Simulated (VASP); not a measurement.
Wanted: the native input for a VASP 6.6.1 run.

```
Task                   : single point
Functional             : PBEsol
Potentials or basis    : VASP PAW PBE potentials, release 64 (K_sv, Ta_pv, Nb_sv, O)
Cutoff                 : 600 eV
k mesh                 : 9 × 9 × 9
Occupations            : fermi-dirac, width 0.02 eV
Spin                   : no spin polarisation
Dipole correction      : no
Further INCAR settings : ALGO = Normal; EDIFF = 1e-06; NBANDS = 50
```

The structure of K2TaNbO6 lies in POSCAR:

```
K2TaNbO6
1.0
    0.0000000000      3.9859646349      3.9859646349
    3.9859646349      0.0000000000      3.9859646349
    3.9859646349      3.9859646349      0.0000000000
K Ta Nb O
2 1 1 6
Direct
    0.2500000000      0.2500000000      0.2500000000
    0.7500000000      0.7500000000      0.7500000000
    0.5000000000      0.5000000000      0.5000000000
    0.0000000000      0.0000000000      0.0000000000
    0.7499954779      0.2500045221      0.2500045221
    0.2500045221      0.7499954779      0.7499954779
    0.2500045221      0.7499954779      0.2500045221
    0.7499954779      0.2500045221      0.7499954779
    0.2500045221      0.2500045221      0.7499954779
    0.7499954779      0.7499954779      0.2500045221
```

These files were run (other wordings do the same):

INCAR

```
SYSTEM = K2TaNbO6
ALGO = Normal
EDIFF = 1E-6
ENCUT = 600
GGA = PS
GGA_COMPAT = .FALSE.
ISIF = 2
ISMEAR = -1
LASPH = .TRUE.
LCHARG = .FALSE.
LREAL = .FALSE.
LWAVE = .FALSE.
NBANDS = 50
NELM = 120
PREC = Accurate
SIGMA = 0.02
```

KPOINTS

```
k-points
0
G
  9 9 9
  0 0 0
```

Potentials or basis: VASP PAW PBE potentials, release 64 (K_sv, Ta_pv, Nb_sv, O).

Command:

```sh
$ cat potpaw_PBE.64/K_sv/POTCAR potpaw_PBE.64/Ta_pv/POTCAR potpaw_PBE.64/Nb_sv/POTCAR potpaw_PBE.64/O/POTCAR > POTCAR
$ mpirun -np 1 vasp_std > vasp.out
```

Results of the run:

The pressure is 0.2 GPa. The band gap on the k mesh is 1.77 eV.

Caveat: the PAW data sets were made with another functional, which shifts forces and pressure a little; spin-orbit coupling is left out, which moves the levels of the heavy elements; an odd mesh through Γ misses points on the zone boundary, where band edges can lie.

Wall time 9 min on 1 thread of Oxide Virtual Turin-like Processor, on a shared host, peak memory 0.44 GiB.
